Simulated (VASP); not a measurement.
Here is a VASP 6.6.1 calculation.

INCAR

```
SYSTEM = Ca3Zn8As8
  PREC = Accurate
  ENCUT = 520
  EDIFF = 1E-6
  ISMEAR = 0
  SIGMA = 0.1
  LREAL = Auto
  LASPH = .TRUE.
  NELM = 80
  ALGO = Fast
  ISIF = 2
  LWAVE = .FALSE.
  LCHARG = .FALSE.
  GGA = PE
  NBANDS = 98
```

KPOINTS

```
Automatic mesh
0
G
  2 2 2
  0 0 0
```

Contents of POSCAR:

```
Ca3Zn8As8
1.0
    8.3207255800      0.0000009100      0.0000000000
   -4.1603620000      7.2059601800      0.0000000000
    0.0000000000      0.0000000000      7.0072410000
As Ca Zn
8 3 8
Direct
    0.1615604977      0.3288107058      0.2585919337
    0.3392506521      0.1765131446      0.7493211665
    0.1565637144      0.8194476114      0.2467690208
    0.3323181801      0.6703528159      0.7407625912
    0.6476362197      0.3045471188      0.2783543480
    0.8366787531      0.1796329991      0.7523998390
    0.6623298390      0.8227009655      0.2499878340
    0.8426564327      0.6946042038      0.7210919390
    0.0049069931      0.0109785502     -0.0009767040
    0.4935932307     -0.0117225806      0.0002738596
    0.9289969750      0.4994408885     -0.0003768958
    0.1722400290      0.3397824554      0.6279871065
    0.3138264792      0.1497028415      0.3787423609
    0.1820039058      0.8464755122      0.6221531413
    0.3320366352      0.6593528939      0.3713123325
    0.6699395821      0.3487971523      0.6339450862
    0.8351378341      0.1527025147      0.3771794063
    0.6636969685      0.8494259256      0.6205913283
    0.8206971157      0.6503841454      0.3654773683
```

Potentials or basis: VASP PAW PBE potentials, release 64 (As, Ca_sv, Zn).

The run is started by

```console
$ cat potpaw_PBE.64/As/POTCAR potpaw_PBE.64/Ca_sv/POTCAR potpaw_PBE.64/Zn/POTCAR > POTCAR
$ mpirun -np 1 vasp_std > vasp.out
```

Problem. Predict the pressure.

Solution. 0.8 GPa.

Problem. Estimate the band gap on the k mesh.

Solution. None (metal or under the smearing width).

Stress tensor (GPa, compression positive):
```
-0.10  0.00  0.00
 0.00  0.27 -0.14
 0.00 -0.14  2.10
```

Caveat: the k mesh is coarse (spacing up to 0.45 Å⁻¹), so the values aren't converged.

Time and hardware: the PBE single point behind this (19 atoms in its input) took 10 min on one MPI rank of Intel Xeon Platinum 8488C (Sapphire Rapids). The host was shared with other jobs.
